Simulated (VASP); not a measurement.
## A VASP study of Sr3Cr2O8 (AM05 + U): structure first, properties next

Aim: relax Sr3Cr2O8 with AM05 + U, compute its properties on that cell and hold them against experiment. The steps: full relaxation (AM05 + U), single point with fields (AM05 + U), bands along the symmetry lines (AM05 + U) and density of states (AM05 + U). The start is a cell from a database of measured crystal structures.

Calculated with VASP 6.6.1; AM05, DFT+U (Cr d 4 eV), spin-polarised from a ferromagnetic start; plane waves and PAW (Sr_sv, Cr_pv, O).

**What experiment says.**

For Sr3Cr2O8, rhombohedral high-temperature phase (solid state reaction in air, quenched, 295 K), “Orbital ordering promotes weakly-interacting S=1/2 dimers in the triangular lattice compound Sr3Cr2O8” (2008, arxiv:0807.0877) gives, by neutron powder diffraction, Rietveld: lattice constant a (a, hexagonal setting) 5.57218 ± 5e-05 Å [room-temperature average structure with anomalously large apical-oxygen displacement …]; lattice constant c (c, hexagonal setting) 20.1703 ± 0.0003 Å [room-temperature average structure with anomalously large apical-oxygen displacement …].

Most raw output is cut from this account.

## Step 1: Starting point

Before any relaxation, the start is as follows. The structure is trigonal, space group R-3m (No. 166). The conventional cell has a = 5.562 Å, b = 5.562 Å, c = 20.221 Å, α = 90.00°, β = 90.00°, γ = 120.00°. Nearest to Sr lie 6 O at 2.61 Å. Nearest to Sr lie 10 O at 2.43 to 2.84 Å. Cr has 4 O at 1.66 to 1.75 Å nearest. Nearest to O lie 1 Cr at 1.66 Å and 1 Sr at 2.43 Å. Nearest to O lie 1 Cr at 1.75 Å and 4 Sr at 2.57 to 2.84 Å. Farther neighbours and most contacts between anions are not listed.

Structure file:

```xyz
13
Lattice="2.7810 1.6056 6.7403 -2.7810 1.6056 6.7403 0.0000 -3.2112 6.7403" Properties=species:S:1:pos:R:3 pbc="T T T"
Sr    0.0000    0.0000    0.0000
Sr    0.0000    0.0000    4.1049
Sr    0.0000    0.0000   16.1161
Cr    0.0000    0.0000    8.1895
Cr    0.0000    0.0000   12.0315
O     0.0000    0.0000    6.5314
O     0.0000    0.0000   13.6896
O     1.4127   -0.8157   11.3979
O     0.0000    1.6313   11.3979
O    -1.4127   -0.8157   11.3979
O    -1.4127    0.8157    8.8231
O     1.4127    0.8157    8.8231
O     0.0000   -1.6313    8.8231
```

## Step 2: Full relaxation (AM05 + U)

Properties are meant for the cell that this level of theory prefers, so cell and atoms are relaxed first (ISIF = 3) until forces and stress are small; EDIFFG sets the threshold. AM05 is built from the electron gas and the surface model, and does well on lattice constants. A Hubbard U penalises fractional filling of the localised shell, which semilocal functionals favour.

The input, INCAR:

```
SYSTEM = Sr3Cr2O8
PREC = Accurate
ENCUT = 520
EDIFF = 1E-06
NELM = 100
ISMEAR = 0
SIGMA = 0.05
LREAL = .FALSE.
ALGO = Normal
GGA = AM
NBANDS = 74
ISPIN = 2
MAGMOM = 0 0 0 3 3 0 0 0 0 0 0 0 0
LDAU = .TRUE.
LDAUTYPE = 2
LDAUL = -1 2 -1
LDAUU = 0 4 0
LDAUJ = 0 0 0
LDAUPRINT = 1
LASPH = .TRUE.
LMAXMIX = 4
LORBIT = 11
LWAVE = .FALSE.
LCHARG = .FALSE.
KPAR = 8
IBRION = 2
NSW = 60
ISIF = 3
EDIFFG = -0.01
```

The input, POSCAR:

```
Sr3Cr2O8
1.0
    2.7810000000      1.6056110986      6.7403300000
   -2.7810000000      1.6056110986      6.7403300000
    0.0000000000     -3.2112221972      6.7403300000
Sr Cr O
3 2 8
Direct
    0.0000000000      0.0000000000      0.0000000000
    0.2030000000      0.2030000000      0.2030000000
    0.7970000000      0.7970000000      0.7970000000
    0.4050000000      0.4050000000      0.4050000000
    0.5950000000      0.5950000000      0.5950000000
    0.3230000000      0.3230000000      0.3230000000
    0.6770000000      0.6770000000      0.6770000000
    0.7330000000      0.2250000000      0.7330000000
    0.7330000000      0.7330000000      0.2250000000
    0.2250000000      0.7330000000      0.7330000000
    0.2670000000      0.7750000000      0.2670000000
    0.7750000000      0.2670000000      0.2670000000
    0.2670000000      0.2670000000      0.7750000000
```

The input, KPOINTS:

```
Automatic mesh
0
Gamma
6 6 6
0 0 0
```

Potentials, in the order of the species: Sr_sv, Cr_pv and O (PBE family, release 64).

Command:

```
mpirun -np 8 vasp_std
```

Elapsed: 39 min, on 8 MPI ranks of Intel Xeon Platinum 8488C (Sapphire Rapids), shared host; peak memory 8.2 GiB.

The magnetic state follows from one typed start and may not be the lowest. The PAW data sets were made with PBE, which is usual practice but a small mismatch for other functionals. The run keeps the 12 symmetry operations of its start, so it cannot find a distortion of lower symmetry.

Relaxation path:

```tsv
step	energy less that of the first step (eV)	largest force (eV/Å)	pressure (GPa)	volume (Å³)
1	0.0000	2.1822	-1.77	180.58
2	0.6763	5.2873	5.23	176.59
3	-0.1518	0.3869	-0.49	179.36
4	-0.1490	0.5353	1.95	178.23
5	-0.1630	0.0639	0.65	178.82
6	-0.1673	0.1284	0.20	179.80
7	-0.1677	0.2019	0.03	180.18
8	-0.1696	0.0359	-0.20	180.77
9	-0.1696	0.0345	-0.19	180.77
10	-0.1700	0.0297	-0.05	180.68
11	-0.1701	0.0416	0.01	180.64
12	-0.1701	0.0683	0.15	180.55
13	-0.1701	0.0517	0.08	180.60
14	-0.1705	0.0452	0.05	180.62
15	-0.1704	0.0601	-0.01	180.67
16	-0.1706	0.0413	0.00	180.64
17	-0.1707	0.0576	-0.02	180.66
18	-0.1707	0.0445	-0.01	180.65
19	-0.1709	0.0330	0.01	180.65
20	-0.1711	0.0166	0.06	180.62
21	-0.1711	0.0163	-0.04	180.73
22	-0.1711	0.0084	-0.02	180.67
```

```tsv
conventional cell, symmetrised	before	after	change
a (Å)	5.562	5.575	+0.2 %
b (Å)	5.562	5.575	+0.2 %
c (Å)	20.221	20.140	-0.4 %
volume (Å³/atom)	13.89	13.90	+0.1 %
```

The atoms that moved most (Å, as changes of fractional coordinates times the final cell):

```tsv
atom	dx	dy	dz	length
O13	0.000	0.028	-0.022	0.035
O9	0.000	-0.028	0.022	0.035
O11	0.024	-0.014	-0.022	0.035
O12	-0.024	-0.014	-0.022	0.035
O8	-0.024	0.014	0.022	0.035
O10	0.024	0.014	0.022	0.035
Cr5	0.000	0.000	-0.020	0.020
Cr4	0.000	0.000	0.020	0.020
```

The relaxed structure:

```cif
data_structure
_symmetry_space_group_name_H-M 'P 1'
_symmetry_Int_Tables_number 1
_cell_length_a 7.4451
_cell_length_b 7.4451
_cell_length_c 7.4451
_cell_angle_alpha 43.972
_cell_angle_beta 43.972
_cell_angle_gamma 43.972
_cell_volume 180.67
loop_
_atom_site_label
_atom_site_type_symbol
_atom_site_fract_x
_atom_site_fract_y
_atom_site_fract_z
_atom_site_occupancy
Sr1 Sr 0.00000 0.00000 0.00000 1
Sr2 Sr 0.20281 0.20281 0.20281 1
Sr3 Sr 0.79719 0.79719 0.79719 1
Cr4 Cr 0.40601 0.40601 0.40601 1
Cr5 Cr 0.59399 0.59399 0.59399 1
O6 O 0.32217 0.32217 0.32217 1
O7 O 0.67783 0.67783 0.67783 1
O8 O 0.73123 0.23180 0.73123 1
O9 O 0.73123 0.73123 0.23180 1
O10 O 0.23180 0.73123 0.73123 1
O11 O 0.26877 0.76820 0.26877 1
O12 O 0.76820 0.26877 0.26877 1
O13 O 0.26877 0.26877 0.76820 1
```

Numbers from this step:

```yaml
electrons: 102
bands: 74
irreducible_k_points: 32
symmetry_operations: 12
free_energy_toten: -88.8165 eV
energy_at_zero_smearing: -88.8099 eV
fermi_energy: 3.643 eV
pressure: -0.02280 GPa
moment_of_the_cell_from_the_last_line_of_the_log: 2 μB
metallic: yes
scf_cycles_over_all_ionic_steps: 171
```

Spin moment in the PAW sphere by atom:

```tsv
atom	spin moment in the PAW sphere (μB)
Sr1	0.00
Sr2	0.01
Sr3	0.01
Cr4	1.23
Cr5	1.23
O6	-0.06
O7	-0.06
O8	-0.07
O9	-0.07
O10	-0.07
O11	-0.07
O12	-0.07
O13	-0.07
```

It ends with a largest force of 0.008 eV/Å and a pressure of -0.02 GPa. The volume lies +0.1 % from that of the database's start.

## Step 3: Single point with fields (AM05 + U)

The relaxed cell gets a fresh self-consistent run, on a basis set for its own volume, to fix the density and to check the remaining stress.

Edit INCAR of step 2 so:

```diff
@@ -23,7 +23,5 @@
 LWAVE = .FALSE.
-LCHARG = .FALSE.
-KPAR = 8
-IBRION = 2
-NSW = 60
-ISIF = 3
-EDIFFG = -0.01
+LCHARG = .TRUE.
+ISIF = 2
+LELF = .TRUE.
+LVHAR = .TRUE.
```

The input, POSCAR:

```
Sr3Cr2O8
1.0
    2.7872705694      1.6092314135      6.7134689703
   -2.7872705694      1.6092314135      6.7134689703
    0.0000000000     -3.2184628270      6.7134689703
Sr Cr O
3 2 8
Direct
    0.0000000000      0.0000000000      0.0000000000
    0.2028103290      0.2028103290      0.2028103290
    0.7971896710      0.7971896710      0.7971896710
    0.4060119854      0.4060119854      0.4060119854
    0.5939880146      0.5939880146      0.5939880146
    0.3221685022      0.3221685022      0.3221685022
    0.6778314978      0.6778314978      0.6778314978
    0.7312340497      0.2317958609      0.7312340497
    0.7312340497      0.7312340497      0.2317958609
    0.2317958609      0.7312340497      0.7312340497
    0.2687659503      0.7682041391      0.2687659503
    0.7682041391      0.2687659503      0.2687659503
    0.2687659503      0.2687659503      0.7682041391
```

KPOINTS is that of step 2.

Command:

```
mpirun -np 8 vasp_std
```

Run time: 3.8 min. Hardware: 8 MPI ranks; peak memory 2.4 GiB.

With spin, VASP writes an ELF for each channel.

This step gave:

- SCF cycles: 18
- bands: 80
- free energy (TOTEN): -88.8166 eV
- energy at zero smearing: -88.8100 eV
- pressure: -0.006882 GPa
- moment of the cell, from the last line of the log: 2.000 μB

Valence electrons inside each PAW sphere by angular momentum. Sphere charges, by row:

```tsv
atom	s (e)	p (e)	d (e)	tot (e)
Sr1	1.994	5.748	0.175	7.918
Sr2	1.998	5.757	0.202	7.956
Sr3	1.998	5.757	0.202	7.956
Cr4	0.495	6.617	4.424	11.54
Cr5	0.495	6.617	4.424	11.54
O6	1.576	3.411	0	4.988
O7	1.576	3.411	0	4.988
O8	1.573	3.422	0	4.995
O9	1.573	3.422	0	4.995
O10	1.573	3.422	0	4.995
O11	1.573	3.422	0	4.995
O12	1.573	3.422	0	4.995
O13	1.573	3.422	0	4.995
```

Spin density in the ac plane of the conventional cell at fractional y = 0.000, with atoms of Sr and Cr and O within 0.2 Å of it.

Ten even steps from '_' (-0.1 e/Å³) to '@' (1.2 e/Å³), each cell a mean:
```
______________________________
______________________________
______________________________
______________________________
______________________________
______________________________
______________________________
______________________________
______________________________
@@++..____________________--%%
::..______________________..::
______________________________
______________________________
==::..____________________..==
%%==..____________________::##
______________________________
______________________________
______________________________
______________________________
______________________________
______________________________
______________________________
______________________________
______________________________
```
Columns run along a (5.6 Å), rows up along c (20.1 Å), edges of the conventional cell, whose origin can differ from the input's. Atoms in or near the plane, at fractional coordinates: Sr at (0.00, 0.00), Sr at (0.00, 0.20), Sr at (0.00, 0.80), Cr at (0.00, 0.41), Cr at (0.00, 0.59), O at (0.00, 0.32), O at (0.00, 0.68), O at (0.50, 0.23), O at (0.50, 0.77).

ELF of up spins in the ac plane of the conventional cell at fractional y = 0.000, with atoms of Sr and Cr and O within 0.2 Å of it. It is the smooth field of the valence electrons, not physical close to the nuclei.

Ten even steps from '_' (0.02) to '@' (0.80), each cell a mean:
```
%%@@##::________________++%%@@
::..::++++==..____::++++--..::
__..++%%@@**::____==%%@@##::__
++==::::--..______..::--::--++
##@@%%::__==##%%%%**::__**@@%%
%%%%**..::%%@@##%%@@++__--%%%%
++==::__..==**####++::__..==++
##@@%%--______________..**@@%%
**++==..________________--++**
__--::--++==..____::++==::--..
..::==##%%**::____==%%%%++::::
____..::::..______..::::::____
____::====::______..--==--..__
..::--##%%**::__..==%%%%++--::
..--::::==::______..----..--::
**##++::______________..==**##
%%@@%%--______________..**@@@@
==--..__..++%%%%%%##--__..--==
%%@@##..::%%@@##@@@@++__++@@@@
%%@@%%::__--++****==..__++@@@@
--::::====::______..====::::--
__..++@@@@**::__..==%%@@##--__
==--::--==::..____..--==::::--
%%@@%%::________________**@@%%
```
Columns run along a (5.6 Å), rows up along c (20.1 Å), edges of the conventional cell, whose origin can differ from the input's. Atoms in or near the plane, at fractional coordinates: Sr at (0.00, 0.00), Sr at (0.00, 0.20), Sr at (0.00, 0.80), Cr at (0.00, 0.41), Cr at (0.00, 0.59), O at (0.00, 0.32), O at (0.00, 0.68), O at (0.50, 0.23), O at (0.50, 0.77).

Valence density in the ac plane of the conventional cell at fractional y = 0.000, with atoms of Sr and Cr and O within 0.2 Å of it. It is the smooth field of the valence electrons, not physical close to the nuclei.

Ten steps, logarithmic in the rise over the least value, from '_' (0.03 × 1e0 e/Å³) to '@' (9.43 × 1e0 e/Å³), each cell a mean:
```
##**==..________________--++**
::..::::::..______..::::::..::
__..::----::..__..::--==--..__
==--::......________......::--
##**++::..::==++++--....--**##
**++--....==##@@%%++::..::++**
==--..____::--====::..__..::==
@@##==..________________::++%%
##++--..________________::==**
@@%%==--::..______..::::--##@@
##++======::..____::--======**
____........________......____
__....::::..______....::....__
%%**======::..____::--====++%%
@@%%==::::..________..::--**@@
##**--..________________::==##
%%**--..________________::++%%
--::..____::==**++--..____::--
##**==....==##@@%%++::..--++**
##**==..__..--==--::....--++##
::::..::::..______....::::::::
__..::----::..__..::--==--..__
--::::......________......::--
##**==..________________--**##
```
Columns run along a (5.6 Å), rows up along c (20.1 Å), edges of the conventional cell, whose origin can differ from the input's. Atoms in or near the plane, at fractional coordinates: Sr at (0.00, 0.00), Sr at (0.00, 0.20), Sr at (0.00, 0.80), Cr at (0.00, 0.41), Cr at (0.00, 0.59), O at (0.00, 0.32), O at (0.00, 0.68), O at (0.50, 0.23), O at (0.50, 0.77).

In this run the pressure is -0.01 GPa, small enough to go on.

## Step 4: Bands along the symmetry lines (AM05 + U)

The mesh alone shows little of the dispersion and can miss band extrema, so KPOINTS_OPT adds a path through the symmetry points after the self-consistent cycle.

Edit INCAR of step 3 so:

```diff
@@ -10,5 +10,5 @@
 GGA = AM
-NBANDS = 74
+NBANDS = 89
 ISPIN = 2
-MAGMOM = 0 0 0 3 3 0 0 0 0 0 0 0 0
+MAGMOM = 0.001 0.005 0.005 1.231 1.231 -0.062 -0.062 -0.066 -0.066 -0.066 -0.066 -0.066 -0.066
 LDAU = .TRUE.
@@ -23,5 +23,3 @@
 LWAVE = .FALSE.
-LCHARG = .TRUE.
-ISIF = 2
-LELF = .TRUE.
-LVHAR = .TRUE.
+LCHARG = .FALSE.
+KPAR = 8
```

POSCAR is that of step 3.

KPOINTS is that of step 3.

The input, KPOINTS_OPT:

```
Line mode
12
Line-mode
Reciprocal
  0.00000000   0.00000000   0.00000000 GAMMA
  0.50000000   0.00000000   0.00000000 L

  0.50000000   0.00000000   0.00000000 L
  0.50000000   0.20497134  -0.20497134 B1

  0.79502866   0.50000000   0.20497134 B
  0.50000000   0.50000000   0.50000000 Z

  0.50000000   0.50000000   0.50000000 Z
  0.00000000   0.00000000   0.00000000 GAMMA

  0.00000000   0.00000000   0.00000000 GAMMA
  0.35248567   0.00000000  -0.35248567 X

  0.64751433   0.35248567   0.00000000 Q
  0.50000000   0.50000000   0.00000000 F

  0.50000000   0.50000000   0.00000000 F
  0.64751433   0.64751433   0.20497134 P1

  0.64751433   0.64751433   0.20497134 P1
  0.50000000   0.50000000   0.50000000 Z

  0.50000000   0.00000000   0.00000000 L
  0.79502866   0.35248567   0.35248567 P
```

Command:

```
mpirun -np 8 vasp_std
```

Elapsed: 25 min, on 8 MPI ranks.

The run ended with an error.

VASP's message: “ERROR FEXCF: supplied exchange-correlation table is too small, maximal index : 3970”. No number of this run is used.

## Step 5: Density of states (AM05 + U)

A density of states needs more k-points than a total energy; ISMEAR = -5 takes tetrahedra, and LORBIT projects the states on the PAW spheres. The mesh is finer than in the run before.

Edit INCAR of step 4 so:

```diff
@@ -5,3 +5,3 @@
 NELM = 100
-ISMEAR = 0
+ISMEAR = -5
 SIGMA = 0.05
@@ -25 +25,2 @@
 KPAR = 8
+NEDOS = 2001
```

POSCAR is that of step 4.

The input, KPOINTS:

```
Automatic mesh
0
Gamma
9 9 9
0 0 0
```

Command:

```
mpirun -np 8 vasp_std
```

The job ended after 39 min (8 MPI ranks).

The run ended with an error.

VASP's message: “ERROR FEXCF: supplied exchange-correlation table is too small, maximal index : 3859”. No number of this run is used.

## Step 6: Summary of results

| Item | Value |
| --- | --- |
| relaxed volume | 13.90 Å³/atom |
| relaxed conventional cell a, b, c | 5.575, 5.575, 20.140 Å; angles 90.0, 90.0, 120.0° |
| space group after relaxing, within 0.02 Å | R-3m (No. 166) |
| moment of the cell (6×6×6 mesh) | 2.00 μB |
| largest site moment (6×6×6 mesh) | 1.23 μB on Cr4 |

What this shows: With AM05 + U, Sr3Cr2O8 relaxes to 13.90 Å³/atom in space group R-3m and keeps moments of up to 1.23 μB (6×6×6 mesh). Against the listed cell the volume lies +0.1 % (a +0.2 %, c -0.4 %). Not obtained: bands along the symmetry lines (AM05 + U), because the run crashed. Not obtained: density of states (AM05 + U), because the run crashed. Spin-orbit coupling is left out; it would split some degenerate bands. Only the typed magnetic starts were tried, so the magnetic ground state may differ and with it the other results. No search among competing phases was made, and a listed structure need not be the one stable at ambient conditions. All values are for a static lattice at zero temperature.

Computed beside measured:

| quantity | measured | AM05, DFT+U |
| --- | --- | --- |
| lattice constant a (Å) | 5.57218 | 5.575 (+0.0 %) |
| lattice constant c (Å) | 20.1703 | 20.140 (-0.1 %) |

Measured values from arxiv:0807.0877 (2008).

How well it matches: The lattice constant a matches within 0.05 %. The lattice constant c is off by -0.1 %. The magnetic state of these runs (an ordered one) need not be that of the sample, so the match is not graded. Zero-point motion and thermal expansion (measured at up to 295 K) are not in the computed lattice constants.

[Lines on the potential files, build, host, timing and source positions are cut from VASP's logs without a mark.]

[Logs are printed without paths, hosts, clocks, repeated set-up lines and the standing remarks that a program may print on its own settings, such as how far it seeks lower states.]

[Hosts, paths, dates, database ids (printed as entryN), source tags and the programs' standing remarks are cut or masked in the printed files.]

[A measured line is paired with the nearest computed mode of its activity, which favours agreement.]

[In band tables of VASP the shares of atoms and orbitals are scaled to a sum of 1 inside the atoms' spheres.]
